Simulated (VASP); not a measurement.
# SrAgO3 (Pm-3m) in VASP: a series of runs

The runs below take SrAgO3 through single point, with PBEsol.

Program: VASP 6.6.1. These are calculated values, not measurements. Logs are shortened: lines on timing, memory, paths and dates and some standing lists are left out, and cuts for length are marked.

## (1) The cell of the first run

Symmetry: Pm-3m, No. 221, cubic system. The conventional cell has a = 4.073 Å, b = 4.073 Å, c = 4.073 Å, α = 90.00°, β = 90.00°, γ = 90.00°. Sr (site symmetry m-3m) has 12 O at 2.88 Å and 8 Ag at 3.53 Å within 3.8 Å. Within 2.7 Å of Ag (site symmetry m-3m) lie 6 O at 2.04 Å. Within 2.7 Å of O (site symmetry 4/mmm) lie 2 Ag at 2.04 Å.

## (2) Single point, PBEsol

The input, INCAR:

```
PREC = Accurate ; ENCUT = 600
EDIFF = 1E-6 ; ISMEAR = -1
SIGMA = 0.1 ; LREAL = False
LASPH = True ; NELM = 120
ALGO = Normal ; ISIF = 2
LWAVE = False ; LCHARG = False
GGA = PS ; NBANDS = 28
GGA_COMPAT = False
```

The input, KPOINTS:

```
Automatic mesh
0
Gamma
  6 6 6
```

The input, POSCAR:

```
SrAgO3
1.0
    4.0733828034      0.0000000000      0.0000000000
    0.0000000000      4.0733828034      0.0000000000
    0.0000000000      0.0000000000      4.0733828034
Sr Ag O
1 1 3
Direct
    0.0000000000      0.0000000000      0.0000000000
    0.5000000000      0.5000000000      0.5000000000
    0.5000000000      0.5000000000      0.0000000000
    0.5000000000      0.0000000000      0.5000000000
    0.0000000000      0.5000000000      0.5000000000
```

Potentials or basis: VASP PAW PBE potentials, release 64 (Sr_sv, Ag, O).

Command:

```console
> cat potpaw_PBE.64/Sr_sv/POTCAR potpaw_PBE.64/Ag/POTCAR potpaw_PBE.64/O/POTCAR > POTCAR
> mpirun -np 1 vasp_std > vasp.out
```

OUTCAR:

```text
PREC = Accurate
   ENCUT = 600
   EDIFF = 1E-6
   ISMEAR = -1
   LREAL = False
   LASPH = True
   NELM = 120
   ISIF = 2
   GGA = PS

 ion  position               nearest neighbor table
   1  0.000  0.000  0.000-   3 2.88   4 2.88   5 2.88   4 2.88   5 2.88   3 2.88   5 2.88   5 2.88
                             3 2.88   4 2.88   4 2.88   3 2.88   2 3.53   2 3.53   2 3.53   2 3.53
   2  0.500  0.500  0.500-   3 2.04   4 2.04   5 2.04   3 2.04   4 2.04   5 2.04   1 3.53   1 3.53
                             1 3.53   1 3.53   1 3.53   1 3.53   1 3.53   1 3.53
   3  0.500  0.500  0.000-   2 2.04   2 2.04   1 2.88   1 2.88   1 2.88   1 2.88
   4  0.500  0.000  0.500-   2 2.04   2 2.04   1 2.88   1 2.88   1 2.88   1 2.88
   5  0.000  0.500  0.500-   2 2.04   2 2.04   1 2.88   1 2.88   1 2.88   1 2.88

  LATTYP: Found a simple cubic cell.
 ALAT       =     4.0733828034

  Lattice vectors:

 A1 = (   4.0733828034,   0.0000000000,   0.0000000000)
 A2 = (   0.0000000000,   4.0733828034,   0.0000000000)
 A3 = (   0.0000000000,   0.0000000000,   4.0733828034)

Analysis of symmetry for initial positions (statically):
=====================================================================
 Subroutine PRICEL returns:
 Original cell was already a primitive cell.

 Routine SETGRP: Setting up the symmetry group for a
 simple cubic supercell.

 Subroutine GETGRP returns: Found 48 space group operations
 (whereof 48 operations were pure point group operations)
 out of a pool of 48 trial point group operations.

The static configuration has the point symmetry O_h .

Analysis of symmetry for dynamics (positions and initial velocities):
=====================================================================
 Subroutine PRICEL returns:
 Original cell was already a primitive cell.

 Routine SETGRP: Setting up the symmetry group for a
 simple cubic supercell.

 Subroutine GETGRP returns: Found 48 space group operations
 (whereof 48 operations were pure point group operations)
 out of a pool of 48 trial point group operations.

The dynamic configuration has the point symmetry O_h .

 Subroutine INISYM returns: Found 48 space group operations
 (whereof 48 operations are pure point group operations),
 and found     1 'primitive' translations

----------------------------------------------------------------------------------------

                                     Primitive cell

  volume of cell :      67.5874
[... 90 lines left out ...]
   EDIFF  = 0.1E-05   stopping-criterion for ELM
   LREAL  =      F    real-space projection
   EDIFFG = 0.1E-04   stopping-criterion for IOM
   NSW    =      0    number of steps for IOM
   IBRION =     -1    ionic relax: 0-MD 1-quasi-New 2-CG
   NFREE  =      0    steps in history (QN), initial steepest desc. (CG)
   ISIF   =      2    stress and relaxation
   ISYM   =      2    0-nonsym 1-usesym 2-fastsym
   POTIM  = 0.5000    time-step for ionic-motion
   TEBEG  =    0.0;   TEEND  =   0.0 temperature during run
   PSTRESS=    0.0 pullay stress
   NELECT =      39.0000    total number of electrons
   NUPDOWN=      -1.0000    fix difference up-down
   EMIN   =  10.00;   EMAX   =-10.00  energy-range for DOS
   EFERMI =   0.00;   METHOD = LEGACY
   ISMEAR =    -1;   SIGMA  =   0.10  broadening in eV -4-tet -1-fermi 0-gaus
   EFERMI_NEDOS =   21; number of points for ismear=-14 and -15
   IALGO  =     38    algorithm
   IMIX   =      4    mixing-type and parameters
     AMIX     =   0.40;   BMIX     =  1.00
     AMIX_MAG =   1.60;   BMIX_MAG =  1.00
  volume/ion in A,a.u.               =      13.52        91.22
  Fermi-wavevector in a.u.,A,eV,Ry     =   1.362933  2.575570 25.273993  1.857586
  Thomas-Fermi vector in A             =   2.489380
   LORBIT       =      0    0 simple, 1 ext, 2 COOP (PROOUT), +10 PAW based schemes
   GGA     = PS    functional components
   LHFCALC =     F    Hartree Fock is set to
   AEXX    =    0.0000 exact exchange contribution
   IVDW    =     0    specifies the selected vdW correction
   LEPSILON=     F    determine dielectric tensor
   LRPA    =     F    only Hartree local field effects (RPA)
 non-spin polarized calculation
  energy-cutoff  :      600.00
  volume of cell :       67.59
 maximum number of plane-waves:      2301
 NGX is ok and might be reduce to    36
   NGX = 17   NGY = 17   NGZ = 17

 number of electron      38.9999989 magnetization

 Free energy of the ion-electron system (eV)
  ---------------------------------------------------
  ext. energy  EPLUGINS =         0.00000000
  ---------------------------------------------------
  free energy    TOTEN  =       -26.25098228 eV

  energy without entropy =      -26.16031894  energy(sigma->0) =      -26.20565061

 E-fermi :   3.0122     XC(G=0): -11.0886

 val. band max:        2.9574396113   @ k =   0.5000   0.5000   0.5000
 cond. band min:       3.0590233033   @ k =   0.3333   0.1667   0.1667
 fundamental gap:      0.1015836919
 Fermi energy:         3.0121931327

 k-point     1 :       0.0000    0.0000    0.0000
  band No.  band energies     occupation
      1     -29.7455      2.00000
      2     -14.3732      2.00000
      3     -13.4437      2.00000
      4     -13.4437      2.00000
      5     -11.7217      2.00000
      6     -11.7217      2.00000
[... 609 lines left out ...]
     27      12.3160      0.00000
     28      15.9287      0.00000

------------------------ aborting loop because EDIFF is reached ----------------------------------------

  FORCE on cell =-STRESS in cart. coord.  units (eV):
  Direction    XX          YY          ZZ          XY          YZ          ZX
  --------------------------------------------------------------------------------------
  -------------------------------------------------------------------------------------
  Total       -2.0002359     -2.0002359     -2.0002359     -0.0000000      0.0000000     -0.0000000
  in kB      -47.4161329    -47.4161329    -47.4161329     -0.0000000      0.0000000     -0.0000000
  external PRESSURE =     -47.4161329 kB  Pullay stress =       0.0000000 kB

 VOLUME and BASIS-vectors are now :
 -----------------------------------------------------------------------------
  energy-cutoff  :      600.00
  volume of cell :       67.59
      direct lattice vectors                 reciprocal lattice vectors
     4.073382803  0.000000000  0.000000000     0.245496200  0.000000000  0.000000000
     0.000000000  4.073382803  0.000000000     0.000000000  0.245496200  0.000000000
     0.000000000  0.000000000  4.073382803     0.000000000  0.000000000  0.245496200

 POSITION                                       TOTAL-FORCE (eV/Angst)
 -----------------------------------------------------------------------------------
      0.00000      0.00000      0.00000         0.000000      0.000000      0.000000
      2.03669      2.03669      2.03669         0.000000      0.000000      0.000000
      2.03669      2.03669      0.00000         0.000000      0.000000      0.000000
      2.03669      0.00000      2.03669         0.000000      0.000000      0.000000
      0.00000      2.03669      2.03669         0.000000      0.000000      0.000000
 -----------------------------------------------------------------------------------
    total drift:                                0.000000      0.000000      0.000000

  FREE ENERGIE OF THE ION-ELECTRON SYSTEM (eV)
  ---------------------------------------------------
  free  energy   TOTEN  =       -26.2509822766 eV

  energy  without entropy=      -26.1603189435  energy(sigma->0) =      -26.20565061
```

OSZICAR:

```text
N       E                     dE             d eps       ncg     rms          rms(c)
DAV:   1     0.267775154378E+03    0.26778E+03   -0.22642E+04  1120   0.152E+03
DAV:   2    -0.172011803747E+02   -0.28498E+03   -0.27407E+03  1272   0.334E+02
DAV:   3    -0.342134233715E+02   -0.17012E+02   -0.16841E+02  1388   0.822E+01
DAV:   4    -0.346716040434E+02   -0.45818E+00   -0.45713E+00  1664   0.107E+01
DAV:   5    -0.346742350975E+02   -0.26311E-02   -0.26310E-02  1328   0.852E-01    0.275E+01
DAV:   6    -0.284793234197E+02    0.61949E+01   -0.38974E+01  1300   0.591E+01    0.308E+01
DAV:   7    -0.263987872404E+02    0.20805E+01   -0.87393E+00  1200   0.257E+01    0.114E+01
DAV:   8    -0.262773111019E+02    0.12148E+00   -0.12104E+00  1264   0.683E+00    0.505E+00
DAV:   9    -0.262548606002E+02    0.22451E-01   -0.38329E-02  1348   0.147E+00    0.171E+00
DAV:  10    -0.262514567526E+02    0.34038E-02   -0.16880E-02  1368   0.993E-01    0.484E-01
DAV:  11    -0.262510954147E+02    0.36134E-03   -0.35843E-03  1368   0.496E-01    0.265E-01
DAV:  12    -0.262510456203E+02    0.49794E-04   -0.12117E-03  1280   0.376E-01    0.108E-01
DAV:  13    -0.262509825314E+02    0.63089E-04   -0.11703E-04  1216   0.122E-01    0.215E-02
DAV:  14    -0.262509827638E+02   -0.23235E-06   -0.16328E-05  1292   0.253E-02    0.856E-03
DAV:  15    -0.262509822766E+02    0.48716E-06   -0.63869E-07   692   0.692E-03
   1 F= -.26250982E+02 E0= -.26205651E+02  d E =-.906633E-01
```

stdout:

```text
POSCAR found type information on POSCAR SrAgO
 POSCAR found :  3 types and       5 ions
 scaLAPACK will be used
 -----------------------------------------------------------------------------
|                                                                             |
|                                                                             |
|     You enforced a specific xc type in the INCAR file but a different       |
|     I HOPE YOU KNOW WHAT YOU ARE DOING!                                     |
|                                                                             |
 -----------------------------------------------------------------------------

 LDA part: xc-table for (Slater+PW92), standard interpolation
 POSCAR, INCAR and KPOINTS ok, starting setup
 FFT: planning ... GRIDC
 FFT: planning ... GRID_SOFT
 FFT: planning ... GRID
 WAVECAR not read
 entering main loop
```

Run time: 33 s. Hardware: 1 thread of Intel Xeon 8481C, shared host; peak memory 0.23 GiB.

Results:

```
Free energy            : -26.2510 eV
Pressure               : -4.7 GPa
Band gap on the k mesh : zero (an odd number of electrons rules out a gap without spin polarisation)
```

Caveat: the cell stands under tension; the PAW data sets were made with another functional, which shifts forces and pressure a little; an odd number of electrons without spin polarisation forces a metal; a magnetic or distorted state may lie lower.

## (3) Single point, PBEsol

This run uses another cell than the first one, of 13.15 Å³/atom.

The input, INCAR:

```
PREC     = Accurate       # precision mode
ENCUT    = 600            # plane-wave cutoff, eV
EDIFF    = 1E-6           # SCF threshold, eV
ISMEAR   = -1             # smearing method
SIGMA    = 0.1            # smearing width, eV
LREAL    = F              # projectors in reciprocal space
LASPH    = T              # aspherical terms in the spheres
NELM     = 120            # most SCF steps
ALGO     = Normal         # electronic algorithm
ISIF     = 2              # what is computed and relaxed
LWAVE    = F              # write WAVECAR
LCHARG   = T              # write CHGCAR
GGA      = PS             # functional
LELF     = T              # ELF
LVHAR    = T            
NBANDS   = 28             # bands
GGA_COMPAT= F
```

The input, KPOINTS:

```
regular mesh
0
Gamma
  6 6 6
```

Edit POSCAR of step 2 so:

```diff
@@ -2,5 +2,5 @@
 1.0
-    4.0733828034      0.0000000000      0.0000000000
-    0.0000000000      4.0733828034      0.0000000000
-    0.0000000000      0.0000000000      4.0733828034
+    4.0358379686      0.0000000000      0.0000000000
+    0.0000000000      4.0358379686      0.0000000000
+    0.0000000000      0.0000000000      4.0358379686
 Sr Ag O
```

Potentials or basis: VASP PAW PBE potentials, release 64 (Sr_sv, Ag, O).

Command:

```console
> cat potpaw_PBE.64/Sr_sv/POTCAR potpaw_PBE.64/Ag/POTCAR potpaw_PBE.64/O/POTCAR > POTCAR
> mpirun -np 1 vasp_std > vasp.out
```

Run time: 27 s. Hardware: 1 thread of Intel Xeon (Emerald Rapids), shared host; peak memory 0.2 GiB.

It converged, with:

| Item | Value |
| --- | --- |
| Free energy | -26.2850 eV |
| Pressure | -1.7 GPa |
| Band gap on the k mesh | zero (an odd number of electrons rules out a gap without spin polarisation) |

Levels at points of the mesh, in eV from the Fermi level:
```tsv
k point	band 16	band 17	band 18	band 19	band 20	band 21	band 22	band 23	band 24	band 25
(0.00, 0.00, 0.00)	-1.09	-1.09	-1.09	-0.77	-0.77	-0.77	5.06	5.44	5.44	7.94
(0.50, 0.00, 0.00)	-1.75	-1.11	-1.11	-0.29	-0.29	0.57	7.03	7.07	7.94	8.90
(0.50, 0.50, 0.00)	-1.28	-1.10	-0.56	-0.56	-0.15	3.17	7.51	7.93	9.09	9.09
(0.50, 0.50, 0.50)	-0.61	-0.08	-0.08	-0.08	3.17	3.17	6.58	6.58	6.58	9.44
```

Caveat: the PAW data sets were made with another functional, which shifts forces and pressure a little; an odd number of electrons without spin polarisation forces a metal; a magnetic or distorted state may lie lower.

The gap in the log of VASP goes by the Fermi energy; the results here count the filled bands.